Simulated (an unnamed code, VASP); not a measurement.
# Cross-check of Co3Sn2S2 between VASP and the unnamed code, part 2 of 3

Aim: how closely do two programs agree when they are given the same cell, functional and k mesh? The cell is taken from a series of VASP runs on this material, whose earlier steps may have relaxed, scaled or displaced it; both programs get it as it stands.

VASP 6.6.1 and the unnamed code.

So far. Step 2 (VASP: band structure, r2SCAN): The run ends at a pressure of -2.50 GPa, with forces up to 0.74 eV/Å.

In doubt: on Fe and Co compounds r2SCAN can change the orbital order between nearby geometries, unless the shell is half filled (step 3), which bears on forces and vibrations.

**3. The unnamed code: band structure, r2SCAN**

Level of this step: the unnamed code beside VASP: Kohn-Sham DFT, plane waves, r2SCAN (unnamed code).

The unnamed code runs on its default PAW (the set named soft_2) files.

The same cell, functional, mesh and smearing now go to the unnamed code, which takes its cutoff from its data sets.

input.yaml

```yaml
crystal:
  lattice:
    - [2.678695, 1.5465452793, 4.3758]
    - [-2.678695, 1.5465452793, 4.3758]
    - [0.0, -3.0930905587, 4.3758]
  atoms:
    - { symbol: Sn, position: [0.0, 0.0, 0.0] }
    - { symbol: Sn, position: [0.5, 0.5, 0.5] }
    - { symbol: Co, position: [0.0, 0.5, 0.0], spin: 2.0 }
    - { symbol: Co, position: [0.5, 0.0, 0.0], spin: 2.0 }
    - { symbol: Co, position: [0.0, 0.0, 0.5], spin: 2.0 }
    - { symbol: S, position: [0.717, 0.717, 0.717] }
    - { symbol: S, position: [0.283, 0.283, 0.283] }
hamiltonian:
  xc: r2scan
  pseudopotentials: { kind: paw }
magnetization:
  spin_polarized: true
kpoints:
  mp_grid: { grid: [6, 6, 6] }
  band_path:
    path:
      - [0.0, 0.0, 0.0]
      - [0.14286, 0.0, 0.0]
      - [0.28571, 0.0, 0.0]
      - [0.5, 0.0, 0.0]
      - [0.5, 0.03571, -0.03571]
      - [0.5, 0.14282, -0.14282]
      - [0.5, 0.21424, -0.21424]
      - [0.71433, 0.5, 0.28567]
      - [0.64289, 0.5, 0.35711]
      - [0.53572, 0.5, 0.46428]
      - [0.5, 0.5, 0.5]
      - [0.35714, 0.35714, 0.35714]
      - [0.14286, 0.14286, 0.14286]
      - [0.0, 0.0, 0.0]
      - [0.10713, 0.0, -0.10713]
      - [0.21427, 0.0, -0.21427]
      - [0.37497, 0.0, -0.37497]
      - [0.60717, 0.39283, 0.0]
      - [0.55358, 0.44642, 0.0]
      - [0.51786, 0.48214, 0.0]
      - [0.5, 0.5, 0.0]
      - [0.55358, 0.55358, 0.10712]
      - [0.58931, 0.58931, 0.17853]
      - [0.62503, 0.62503, 0.24994]
      - [0.58931, 0.58931, 0.32139]
      - [0.53572, 0.53572, 0.42856]
      - [0.5, 0.5, 0.5]
      - [0.57144, 0.10713, 0.10713]
      - [0.64289, 0.21427, 0.21427]
      - [0.75006, 0.37497, 0.37497]
    npoints: 1
scf:
  occupations: { method: gaussian, width: 0.03 }
  n_extra_bands: 14
output:
  forces: true
  stress: true
  eigenvalues: true
```

Launch:

```bash
$ dft run input.yaml --threads 4 --pin off --max-ram 9216MiB --backend cpu --events-out ev --progress --plain --runs-dir out
```

Numbers of over 12 decimals in the logs are rounded to 6 here.

What it wrote:

```text
scf.n_extra_bands = 14 over 46 filled bands (N_el = 91.0): the run solves 60 bands
Engine: dft, aarch64-unknown-linux-gnu
Pseudopotentials: kind: paw
Pseudopotential: Sn, paw, valence charge 14, recommended cutoff 500 eV (meta_gga), Sn.paw
Pseudopotential: Co, paw, valence charge 17, recommended cutoff 500 eV (meta_gga), Co.paw
Pseudopotential: S, paw, valence charge 6, recommended cutoff 500 eV (meta_gga), S.paw
Functional definition: r2SCAN
  parameter k0 = 0.174
  parameter k1 = 0.065
  parameter a1 = 4.9479
  exchange = r2scan_x(k0 = k0, k1 = k1, a1 = a1)
  correlation = r2scan_c
Crystal: 7 atoms, lattice volume = 108.766 Å³
Basis set: ecut = 500 eV, 2733 PW (Γ), exchange–correlation on 160×160×160 points (64 copies of the dense FFT grid, shifted against one another)
Bands: 60, of which v1, the nominal top of the filled ones, is band 46 counted from 1 (45 counted from 0)
Symmetry: 12 space group operations
Space group: R-3m (ITA 166), of the structure as read, at distance tolerance 4.8e-5 Å
Magnetic group: BNS 166.97 (UNI 1327), of the structure as read, at distance tolerance 4.8e-5 Å
k-points: 32 of 216
Non-local potential: Sn, projectors of the file, l = 0: 2, l = 1: 2, l = 2: 2, l = 3: 2
Non-local potential: Co, projectors of the file, l = 0: 3, l = 1: 2, l = 2: 3, l = 3: 1
Non-local potential: S, projectors of the file, l = 0: 2, l = 1: 2, l = 2: 2
PAW form: soft (Blöchl's): semilocal exchange-correlation on the pseudo side does not see the compensation charge
PAW frozen core: Sn, regenerated for the run's functional (the file was generated under x = pbe(κ = 0.804, μ = 0.219515), c = pbe(β = 0.066725))
PAW frozen core: Co, regenerated for the run's functional (the file was generated under x = pbe(κ = 0.804, μ = 0.219515), c = pbe(β = 0.066725))
PAW frozen core: S, regenerated for the run's functional (the file was generated under x = pbe(κ = 0.804, μ = 0.219515), c = pbe(β = 0.066725))
PAW one-centre angular grid: Sn, 590 points (default); XC on 249 of its mesh's 2787 points in the sphere
PAW one-centre angular grid: Co, 590 points (default); XC on 160 Gauss nodes
PAW one-centre angular grid: S, 302 points (default); XC on 160 Gauss nodes
Initial density: superposition of atomic densities (chi_scale 0.1, normalization cell, long waves kept (reshape's long-wave potential 0.01 eV rms))
Starting moments: Σ|m| = 6 μB on 3 of 7 sites
Initial wavefunctions: pseudopotential atomic-orbital guess
Functional: x = r2scan, c = r2scan; τ floored in thin density (d = 2e-4 eV/Å³)
SCF iter   1: F=—  HF=-29278.305575 eV  |F-HF|=—  |Δ(HF+E_count)|=         —  Δρ=5.18e-2 (↑2.74e-2 ↓5.18e-2)  dr2=8.95e0  dr2_τ=4.09e-2  dr2_m=2.93e-1  M=4.144 μB ∫|m|=5.235 μB  β_m=0.97  ethr=3.10e-3  ⟨swp⟩=6.5  Hψ=15075  notcnv=0  defer=47
Mixer restart at iter 1: flushing history
preconditioner: auto → Kerker (q_TF=auto, 2.648 Å⁻¹)  [metal: Δε(μ)=0.002 eV  Ē_g=14.553 eV  σ=0.030 eV  W_gap=0.05  n_scr=26 (ndim 8)  ℏωp=29.1 eV  f_vac=0.000  D(μ)=14.84/eV (n_scr^D=228)]
spin=Collinear: Kerker preconditioning applied to the charge; magnetization (m = ρ↑ − ρ↓) channel mixes plain (no charge-response kernel on spin).
SCF iter   2: F=—  HF=-29282.079331 eV  |F-HF|=—  |Δ(HF+E_count)|=    3.77e0  Δρ=3.23e-2 (↑1.99e-2 ↓3.23e-2)  dr2=5.53e0  dr2_τ=1.71e-2  dr2_m=7.47e-2  M=3.721 μB ∫|m|=5.113 μB  β_m=0.30  ethr=3.10e-3  ⟨swp⟩=2.4  Hψ=5607  notcnv=0  defer=466  κ⁻¹=1.0e0(r=1)
SCF iter   3: F=—  HF=-29284.975674 eV  |F-HF|=—  |Δ(HF+E_count)|=    2.90e0  Δρ=2.12e-2 (↑2.12e-2 ↓1.30e-2)  dr2=2.07e0  dr2_τ=1.11e-2  dr2_m=1.37e-1  M=2.871 μB ∫|m|=4.820 μB  β_m=0.30  ethr=3.10e-3  ⟨swp⟩=3.1  Hψ=6137  notcnv=0  defer=467  κ⁻¹=4.9e-2(r=2)
SCF iter   4: F=—  HF=-29284.147600 eV  |F-HF|=—  |Δ(HF+E_count)|=   8.28e-1  Δρ=2.13e-2 (↑2.13e-2 ↓1.73e-2)  dr2=7.63e-1  dr2_τ=1.36e-2  dr2_m=2.44e-1  M=2.328 μB ∫|m|=4.466 μB  β_m=0.73  ethr=2.28e-3  ⟨swp⟩=2.6  Hψ=5205  notcnv=0  defer=448  κ⁻¹=2.6e-2(r=3)
SCF iter   5: F=—  HF=-29284.824730 eV  |F-HF|=—  |Δ(HF+E_count)|=   6.77e-1  Δρ=1.78e-2 (↑1.78e-2 ↓6.17e-3)  dr2=2.19e-1  dr2_τ=3.61e-3  dr2_m=7.97e-2  M=2.048 μB ∫|m|=3.590 μB  β_m=1.00  ethr=8.38e-4  ⟨swp⟩=3.0  Hψ=7735  notcnv=0  defer=452  κ⁻¹=7.0e-3(r=4)
SCF iter   6: F=—  HF=-29285.857565 eV  |F-HF|=—  |Δ(HF+E_count)|=         —  Δρ=4.06e-2 (↑4.06e-2 ↓3.89e-2)  dr2=1.68e-1  dr2_τ=1.56e-2  dr2_m=1.51e0  M=1.000 μB ∫|m|=2.175 μB  β_m=1.00  ethr=2.41e-4  ⟨swp⟩=2.8  Hψ=6856  notcnv=0  defer=439
Mixer restart at iter 6: flushing history
SCF iter   7: F=—  HF=-29285.529916 eV  |F-HF|=—  |Δ(HF+E_count)|=   3.28e-1  Δρ=1.73e-2 (↑1.73e-2 ↓6.75e-3)  dr2=4.02e-1  dr2_τ=1.65e-3  dr2_m=2.92e-2  M=1.000 μB ∫|m|=1.910 μB  β_m=1.00  ethr=5.49e-5  ⟨swp⟩=3.0  Hψ=7826  notcnv=0  defer=442
SCF iter   8: F=—  HF=-29285.533690 eV  |F-HF|=—  |Δ(HF+E_count)|=   3.77e-3  Δρ=4.04e-3 (↑4.04e-3 ↓2.33e-3)  dr2=4.00e-2  dr2_τ=2.02e-3  dr2_m=1.17e-3  M=1.000 μB ∫|m|=1.843 μB  β_m=1.00  ethr=5.49e-5  ⟨swp⟩=3.0  Hψ=8060  notcnv=0  defer=448  κ⁻¹=1.0e0(r=1)
[...]
SCF iter  16: F=—  HF=-29285.544868 eV  |F-HF|=—  |Δ(HF+E_count)|=   7.17e-6  Δρ=2.18e-5 (↑2.08e-5 ↓2.18e-5)  dr2=1.17e-6  dr2_τ=1.98e-8  dr2_m=1.95e-8  M=1.000 μB ∫|m|=1.746 μB  β_m=1.00  ethr=4.44e-9  ⟨swp⟩=2.0  Hψ=5988  notcnv=0  defer=445  κ⁻¹=3.0e-5(r=8)
SCF iter  17: F=—  HF=-29285.544870 eV  |F-HF|=—  |Δ(HF+E_count)|=   1.61e-6  Δρ=2.18e-5 (↑2.18e-5 ↓2.16e-5)  dr2=1.68e-6  dr2_τ=3.17e-9  dr2_m=4.29e-9  M=1.000 μB ∫|m|=1.746 μB  β_m=1.00  ethr=1.29e-9  ⟨swp⟩=2.0  Hψ=6597  notcnv=0  defer=445  κ⁻¹=7.8e-6(r=8)
SCF iter  18: F=—  HF=-29285.544870 eV  |F-HF|=—  |Δ(HF+E_count)|=   2.15e-7  Δρ=1.05e-5 (↑1.05e-5 ↓1.02e-5)  dr2=2.70e-7  dr2_τ=1.93e-9  dr2_m=1.06e-9  M=1.000 μB ∫|m|=1.747 μB  β_m=1.00  ethr=1.29e-9  ⟨swp⟩=2.0  Hψ=6050  notcnv=0  defer=445  κ⁻¹=1.1e-6(r=8)
SCF iter  19: F=—  HF=-29285.544870 eV  |F-HF|=—  |Δ(HF+E_count)|=   3.46e-8  Δρ=8.29e-6 (↑7.56e-6 ↓8.29e-6)  dr2=1.56e-7  dr2_τ=1.11e-9  dr2_m=5.98e-10  M=1.000 μB ∫|m|=1.747 μB  β_m=1.00  ethr=2.97e-10  ⟨swp⟩=1.0  Hψ=3840  notcnv=0  defer=445  κ⁻¹=3.5e-6(r=8)
SCF iter  20: F=-29285.544870 eV  HF=-29285.544870 eV  |F-HF|=1.50e-8  |Δ(HF+E_count)|=   9.96e-9  Δρ=4.09e-6 (↑4.09e-6 ↓2.66e-6)  dr2=2.49e-8  dr2_τ=2.14e-10  dr2_m=7.94e-10  M=1.000 μB ∫|m|=1.747 μB  ethr=1.10e-10  ⟨swp⟩=10.2  Hψ=17235  notcnv=0
SCF 1 converged in 20 iterations: F = -29285.544870 eV  dr2 = 2.49e-8
  greatest PAW one-centre occupation: 1.004 electrons in one spin orbital (limit 2), on the Co atom at site 4 (counted from 0), in its partial waves of l = 1
Initial density: read from a saved state, or passed on in memory by an earlier SCF of this step, an earlier step, the calling program or the single point that the run made first
Starting moments: Σ|m| = 6 μB on 3 of 7 sites; this step starts from the density that it was given
iter 1 solved again at ethr=2.11e-11 eV; its pass at ethr=1.10e-6 eV (dr2=1.92e-8 eV) is discarded
SCF iter   1: F=—  HF=-29285.544870 eV  |F-HF|=—  |Δ(HF+E_count)|=         —  Δρ=4.09e-6 (↑4.09e-6 ↓2.66e-6)  dr2=2.47e-8  dr2_τ=2.11e-10  dr2_m=7.90e-10  M=1.000 μB ∫|m|=1.747 μB  ethr=2.11e-11  ⟨swp⟩=1.1  Hψ=39747  notcnv=0
preconditioner: auto → Kerker (q_TF=auto, 2.648 Å⁻¹)  [metal: Δε(μ)=0.020 eV  Ē_g=14.669 eV  σ=0.030 eV  W_gap=0.35  n_scr=26 (ndim 8)  ℏωp=29.1 eV  f_vac=0.000  D(μ)=3.45/eV (n_scr^D=26)]
spin=Collinear: Kerker preconditioning applied to the charge; magnetization (m = ρ↑ − ρ↓) channel mixes plain (no charge-response kernel on spin).
SCF iter   2: F=—  HF=-29286.211059 eV  |F-HF|=—  |Δ(HF+E_count)|=   6.66e-1  Δρ=6.17e-2 (↑6.17e-2 ↓3.00e-2)  dr2=7.30e0  dr2_τ=2.09e-2  dr2_m=2.67e-1  M=1.132 μB ∫|m|=2.420 μB  ethr=1.10e-6  ⟨swp⟩=1.0  Hψ=19650  notcnv=0
SCF iter   3: F=—  HF=-29285.582487 eV  |F-HF|=—  |Δ(HF+E_count)|=   6.29e-1  Δρ=1.25e-2 (↑1.25e-2 ↓8.45e-3)  dr2=4.08e-1  dr2_τ=1.02e-3  dr2_m=6.47e-3  M=1.000 μB ∫|m|=1.752 μB  ethr=2.24e-6  ⟨swp⟩=1.0  Hψ=12447  notcnv=0
SCF iter   4: F=—  HF=-29285.544896 eV  |F-HF|=—  |Δ(HF+E_count)|=   3.76e-2  Δρ=9.26e-4 (↑3.04e-4 ↓9.26e-4)  dr2=8.67e-4  dr2_τ=7.09e-6  dr2_m=1.26e-4  M=1.000 μB ∫|m|=1.762 μB  ethr=1.10e-6  ⟨swp⟩=1.0  Hψ=12018  notcnv=0
an SCF towards Hund's moment on open shells that bore less, with the run's symmetry operations kept, reached no lower state that the run goes on to. This is no proof of a minimum
this state was not tested for a lower state beside it, because the mixer in use, unlike msr1, does not test its closes by its own steps (another_mixer; see scf.mixing.algorithm and scf.lower_state_search)
NSCF: frozen V_eff on 30 k-points
SCF converged after 20 iterations
Magnetization: 1.0000 μB (46.0000 up, 45.0000 down)
Absolute magnetization: 1.7441 μB (∫|ρ↑−ρ↓|, with the PAW one-centre terms)
Spin contamination: 0.1228 ħ² per cell (⟨S²⟩ above its minimum at these occupations)
Per-site moments (μB) at R_I (Å): [(-0.032508, 1.105216), (-0.025166, 1.104962), (0.442739, 0.896559), (0.442739, 0.896559), (0.442739, 0.896559), (-0.013846, 0.896559), (-0.013846, 0.896559)]
Free energy (F): -29285.544870 eV
Harris-Foulkes:  -29285.544870 eV  (|F-HF|=1.50e-8)
Internal energy: -29285.543319 eV  (E = F + TS)
E sigma→0 (E₀):  -29285.544094 eV
Entropy (-TS):   -0.001551 eV (-0.222 meV/atom)
Fermi energy:    13.918766 eV
--- Per-component energies (eV) ---
  E_band       = -1053.995527
  E_kinetic    = 1960.168133
  E_local      = -13413.320738  (includes V_loc(G=0)·N_el)
  E_nonlocal   = 1375.279720
  E_hartree    = 6165.467720
  E_xc         = -1406.517229
  E_vxc        = -1089.101708  (∫ρ·V_xc dr)
  E_paw        = -14122.739803  (= ΣΔE_a)
  E_vpaw       = -2283.881454  (= ΣTr[D̂ρ^β])
  E_aug_tail   = 0.000106  (compensation charges beyond the density's cutoff)
  E_vtau       = 65.945084  (kinetic-family band-sum trace: ∫τ·v_τ [+ j·A + Jᵃ·Aᵃ] dr)
  E_ewald      = -9844.246716
  E_core_change = 0.365488  (= ΣΔE_core)
  E_smearing   = -0.001551  (= −TS)
  E_closure    = -0.000000  (closes the sum)
  Σ components = -29285.544870   (vs F -29285.544870, Δ=0.00e0)
--- Forces (eV/Å), atoms counted from 1 ---
  atom   1  Sn     0.00000000    -0.00000000     0.00000000
  atom   2  Sn    -0.00000000     0.00000000     0.00000000
  atom   3  Co     0.00000000    -0.00000000    -0.00000000
  atom   4  Co     0.00000000     0.00000000    -0.00000000
  atom   5  Co    -0.00000000     0.00000000     0.00000000
  atom   6  S      0.00000000    -0.00000000     0.74510176
  atom   7  S     -0.00000000     0.00000000    -0.74510176
  max |Σ_I F_I| component: 1.11e-16 eV/Å
--- Stress (GPa, compression-positive) ---
       -1.545526       0.000000      -0.000000
        0.000000      -1.545526       0.000000
       -0.000000       0.000000      -3.601239
  P = ⅓ Tr σ = -2.2308 GPa (-22.308 kbar)
--- Band table (eV; the first three rows and the last of 64) ---
  k-point 0 ↑: bands = [... 42 lower, 12.7502, 13.0076, 13.0076, 13.3814, 13.8636, 13.8636, 14.1752, 14.7664, ... 10 higher]
  k-point 1 ↑: bands = [... 42 lower, 12.7451, 13.0326, 13.0856, 13.5327, 13.9229, 14.0044, 14.7948, 14.9782, ... 10 higher]
  k-point 2 ↑: bands = [... 42 lower, 12.8246, 12.9349, 13.2887, 13.8723, 13.8905, 14.5911, 14.8904, 16.3507, ... 10 higher]
  k-point 31 ↓: bands = [... 42 lower, 13.1806, 13.4447, 13.4447, 14.8111, 15.0209, 15.0209, 15.7846, 16.9477, ... 10 higher]
```

Run time: 71 s. Hardware: 4 threads of Arm Neoverse V2, shared host; peak memory 1.8 GiB.

**4. Side by side**

Known differences besides the potentials themselves: VASP keeps PBE cores, the unnamed code makes them for the functional; the data sets hold 91 valence electrons in the unnamed code (default PAW (the set named soft_2) files) and 67 in VASP; the cutoff is 500 eV in the unnamed code and 350 eV in VASP; site moments are counted in spheres of each program's own size. Total energies have different zeros and are not compared.

The two programs side by side:

```tsv
quantity	unnamed code	VASP	difference
pressure (GPa)	-2.23	-2.50	+0.27
pressure without the unnamed code's Pulay correction (GPa)	-2.30	-2.50	+0.20
total moment (μB)	1.00	1.00	0.00
moment on Co3 (μB)	0.44	0.43	+0.01
moment on Co4 (μB)	0.44	0.43	+0.01
moment on Co5 (μB)	0.44	0.43	+0.01
moment on Sn1 (μB)	-0.03	-0.06	+0.02
```

Forces (eV/Å; atoms numbered as in POSCAR):

```tsv
atom	unnamed code x, y, z	VASP x, y, z
Sn1	0.000, 0.000, 0.000	0.000, 0.000, 0.000
Sn2	0.000, 0.000, 0.000	0.000, 0.000, 0.000
Co3	0.000, 0.000, 0.000	0.000, 0.000, 0.000
Co4	0.000, 0.000, 0.000	0.000, 0.000, 0.000
Co5	0.000, 0.000, 0.000	0.000, 0.000, 0.000
S6	0.000, 0.000, 0.745	0.000, 0.000, 0.741
S7	0.000, 0.000, -0.745	0.000, 0.000, -0.741
```

The forces differ by 1.4 meV/Å r.m.s., which is 0.6 % of the r.m.s. force of 0.23 eV/Å (both taken over all components). The unnamed code's pressure holds a Pulay correction of 0.07 GPa; VASP's holds none.

**5. VASP: band structure, LDA, DFT+U**

A single point gives forces, pressure and levels at one fixed geometry, so differences don't come from the geometry; what else differs is listed under the comparison.

INCAR

```
SYSTEM = Co3Sn2S2
PREC = Accurate
ENCUT = 350
EDIFF = 1E-06
NELM = 100
ISMEAR = 0
SIGMA = 0.03
LREAL = .FALSE.
ALGO = Normal
GGA = CA
NBANDS = 60
ISPIN = 2
MAGMOM = 0 0 2 2 2 0 0
LDAU = .TRUE.
LDAUTYPE = 2
LDAUL = -1 2 -1
LDAUU = 0 3.32 0
LDAUJ = 0 0 0
LDAUPRINT = 1
LASPH = .TRUE.
LMAXMIX = 4
LORBIT = 11
LWAVE = .FALSE.
LCHARG = .FALSE.
KPAR = 8
```

POSCAR

```
Co3Sn2S2
1.0
    2.6786950000      1.5465452793      4.3758000000
   -2.6786950000      1.5465452793      4.3758000000
    0.0000000000     -3.0930905587      4.3758000000
Sn Co S
2 3 2
Direct
    0.0000000000      0.0000000000      0.0000000000
    0.5000000000      0.5000000000      0.5000000000
    0.0000000000      0.5000000000      0.0000000000
    0.5000000000      0.0000000000      0.0000000000
    0.0000000000      0.0000000000      0.5000000000
    0.7170000000      0.7170000000      0.7170000000
    0.2830000000      0.2830000000      0.2830000000
```

KPOINTS

```
Automatic mesh
0
Gamma
6 6 6
0 0 0
```

KPOINTS_OPT

```
Line mode
8
Line-mode
Reciprocal
  0.00000000   0.00000000   0.00000000 GAMMA
  0.50000000   0.00000000   0.00000000 L

  0.50000000   0.00000000   0.00000000 L
  0.50000000   0.24994252  -0.24994252 B1

  0.75005748   0.50000000   0.24994252 B
  0.50000000   0.50000000   0.50000000 Z

  0.50000000   0.50000000   0.50000000 Z
  0.00000000   0.00000000   0.00000000 GAMMA

  0.00000000   0.00000000   0.00000000 GAMMA
  0.37497126   0.00000000  -0.37497126 X

  0.62502874   0.37497126   0.00000000 Q
  0.50000000   0.50000000   0.00000000 F

  0.50000000   0.50000000   0.00000000 F
  0.62502874   0.62502874   0.24994252 P1

  0.62502874   0.62502874   0.24994252 P1
  0.50000000   0.50000000   0.50000000 Z

  0.50000000   0.00000000   0.00000000 L
  0.75005748   0.37497126   0.37497126 P
```

Potentials, in the order of the species: Sn_d, Co and S (LDA family, release 64).

Launch:

```bash
$ mpirun -np 8 vasp_std
```

What it wrote:

```text
[banner, memory and clock lines left out]
running    8 mpi-ranks, on    1 nodes
[...]
[... a notice as in an earlier step ...]

 LDA part: xc-table for (Slater(with rela. corr.)+CA(PZ))
 , standard interpolation
 POSCAR, INCAR and KPOINTS ok, starting setup
[...]
entering main loop
       N       E                     dE             d eps       ncg     rms          rms(c)
DAV:   1     0.583299529631E+03    0.58330E+03   -0.20790E+04  8184   0.125E+03
DAV:   2     0.590634450361E+02   -0.52424E+03   -0.48273E+03  7696   0.360E+02
DAV:   3    -0.337686213872E+02   -0.92832E+02   -0.88614E+02  8400   0.138E+02
DAV:   4    -0.386848583141E+02   -0.49162E+01   -0.48782E+01  8948   0.350E+01
[...]
DAV:  26    -0.373346395349E+02    0.17663E-04   -0.10959E-05  9768   0.357E-02    0.315E-02
DAV:  27    -0.373346370938E+02    0.24411E-05   -0.75890E-06  8216   0.195E-02    0.142E-02
DAV:  28    -0.373346373051E+02   -0.21138E-06   -0.26308E-06  5512   0.110E-02
   1 F= -.37334637E+02 E0= -.37332666E+02  d E =-.394164E-02  mag=     2.4384
 Start KPOINTS_OPT (optional k-point list driver)
k-point batch [1-32\72]
       N       E                     dE             ncg
DAV:   1     0.191804093434E+05   -0.13322E+05     8228
DAV:   2     0.277738252266E+04   -0.16403E+05     7696
DAV:   3    -0.132070420217E+03   -0.29095E+04     8384
DAV:   4    -0.283784660814E+03   -0.15171E+03     8956
DAV:   5    -0.287825461920E+03   -0.40408E+01    10264
DAV:   6    -0.287961343440E+03   -0.13588E+00    11376
DAV:   7    -0.287963913800E+03   -0.25704E-02    10648
DAV:   8    -0.287963969477E+03   -0.55677E-04    10296
DAV:   9    -0.287963970289E+03   -0.81202E-06     6128
[...]
k-point batch [65-72\72]
       N       E                     dE             ncg
DAV:   1     0.396892172531E+05   -0.61340E+04     2104
DAV:   2     0.355553882614E+05   -0.41338E+04     1920
DAV:   3     0.348082660464E+05   -0.74712E+03     2084
DAV:   4     0.347681712284E+05   -0.40095E+02     2184
DAV:   5     0.347671089264E+05   -0.10623E+01     2504
DAV:   6     0.347670728318E+05   -0.36095E-01     2820
DAV:   7     0.347670719159E+05   -0.91592E-03     2632
DAV:   8     0.347670719026E+05   -0.13286E-04     2472
DAV:   9     0.347670719024E+05   -0.20613E-06     1488
```

From OUTCAR (step 5):

```text
  Total       -5.9505976     -5.9505976     -5.9023252      0.0000000      0.0000000      0.0000000
  in kB      -87.6549702    -87.6549702    -86.9438950      0.0000000      0.0000000      0.0000000
  external PRESSURE =     -87.4179451 kB  Pullay stress =       0.0000000 kB

 POSITION                                       TOTAL-FORCE (eV/Angst)
 -----------------------------------------------------------------------------------
      0.00000      0.00000      0.00000         0.000000      0.000000      0.000000
      0.00000     -0.00000      6.56370         0.000000      0.000000      0.000000
     -1.33935      0.77327      2.18790        -0.000000      0.000000      0.000000
      1.33935      0.77327      2.18790         0.000000     -0.000000      0.000000
      0.00000     -1.54655      2.18790         0.000000     -0.000000      0.000000
      0.00000     -0.00000      9.41235         0.000000     -0.000000      0.705386
      0.00000     -0.00000      3.71505         0.000000      0.000000     -0.705386
 -----------------------------------------------------------------------------------
    total drift:                               -0.000000      0.000000     -0.000000

  FREE ENERGIE OF THE ION-ELECTRON SYSTEM (eV)
  ---------------------------------------------------
  free  energy   TOTEN  =       -37.3346373051 eV

  energy  without entropy=      -37.3306956675  energy(sigma->0) =      -37.33266649

 magnetization (x)
# of ion       s       p       d       tot
------------------------------------------
    1        0.018  -0.058  -0.007  -0.047
    2        0.026  -0.095  -0.006  -0.075
    3        0.003  -0.012   0.930   0.922
    4        0.003  -0.012   0.930   0.922
    5        0.003  -0.012   0.930   0.922
    6       -0.002  -0.019   0.000  -0.020
    7       -0.002  -0.019   0.000  -0.020
--------------------------------------------------
tot          0.050  -0.226   2.778   2.602

[... 2 parts as in an earlier step ...]

[... 1 further part left out ...]
[key lines of the parts left out:]
E-fermi :   9.2049
```

The run ends at a pressure of -8.74 GPa, with forces up to 0.71 eV/Å.

[end of part 2 of 3]

[Lines on the potential files, build, host, timing and source positions are cut from VASP's logs without a mark.]

[Logs are printed without paths, hosts, clocks, repeated set-up lines and the standing remarks that a program may print on its own settings, such as how far it seeks lower states.]

[Hosts, paths, dates, database ids (printed as entryN), source tags and the programs' standing remarks are cut or masked in the printed files.]
